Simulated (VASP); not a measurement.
# PbO2: pressure against volume scale, fitted and tested on a withheld row

System: PbO2, 2 Pb and 4 O in the cell, space group P4_2/mnm. From the study “PbO2: structure and properties in VASP”.

Method: PBE with D4; plane waves and PAW (Pb_d, O) (VASP 6.6.1). Settings shared by all rows: PAW datasets (Pb_d, O), PAW release PBE 64, 4×4×6 k-mesh, ENCUT 520 eV, ISMEAR 0, SIGMA 0.05 eV. The other levels ran on the cell relaxed with PBE + D4, and without spin-orbit coupling unless named. Spin-orbit coupling is left out, and with elements this heavy it would split and shift bands near the edges, and it can change the kind of a small gap. No search among competing phases was made, and a listed structure need not be the one stable at ambient conditions. All values are for a static lattice at zero temperature.

Computed values, one withheld:

| volume scale | pressure (GPa) |
| --- | --- |
| 0.94 | 9.58 |
| 0.96 | 5.97 |
| 0.98 | 2.78 |
| 1 | -0.06 |
| 1.02 | ? |
| 1.04 | -4.75 |
| 1.06 | -6.65 |

Q: What pressure should the row at volume scale = 1.02 hold? Fit a suitable law to the other rows.

**Law.** The bulk modulus is B = −dP/d ln V, and it changes with volume, so the pressure is fitted as a parabola in u = ln(V/1). In symbols, P = c0 + c1 u + c2 u², with pressure in GPa.

**Fit.** Least squares on 6 rows gives c0 = -0.065004, c1 = -133.663 and c2 = 356.527.

| volume scale | u | computed | fit | computed − fit |
| --- | --- | --- | --- | --- |
| 0.94 | -0.061875 | 9.58 | 9.570 | 0.010 |
| 0.96 | -0.040822 | 5.97 | 5.986 | -0.016 |
| 0.98 | -0.020203 | 2.78 | 2.781 | -0.001 |
| 1 | 0 | -0.06 | -0.065 | 0.005 |
| 1.04 | 0.039221 | -4.75 | -4.759 | 0.009 |
| 1.06 | 0.058269 | -6.65 | -6.643 | -0.007 |

At V = 1, where u = 0, the slope gives B = −dP/d ln V = 134 GPa. The fit crosses zero pressure at u = -4.9e-4, V = 0.9995.

Shape and fractional positions are held, so this modulus can lie above that of a cell free to relax.

**Prediction.** At volume scale = 1.02, u = 0.019803, so the law predicts -2.572 GPa. The computed value is -2.54 GPa, 0.032 above the prediction (1.2 % of it). The row lies between fitted rows, so this is an interpolation. The miss is 3.6 times the rms residual of the fit, 0.009.

Wall times in the study that this comes from, which may hold more runs than are used here (VASP, SCF, PBE+D4, PbO2, 6 atoms, k-mesh 4×4×6, cutoff 520 eV): 7 runs, 18 to 21 s each, on 2 MPI ranks of Intel Xeon 6975P-C (Granite Rapids), shared host.

[Hosts, paths, dates, database ids (printed as entryN), source tags and the programs' standing remarks are cut or masked in the printed files.]

[A measured line is paired with the nearest computed mode of its activity, which favours agreement.]

[In band tables of VASP the shares of atoms and orbitals are scaled to a sum of 1 inside the atoms' spheres.]
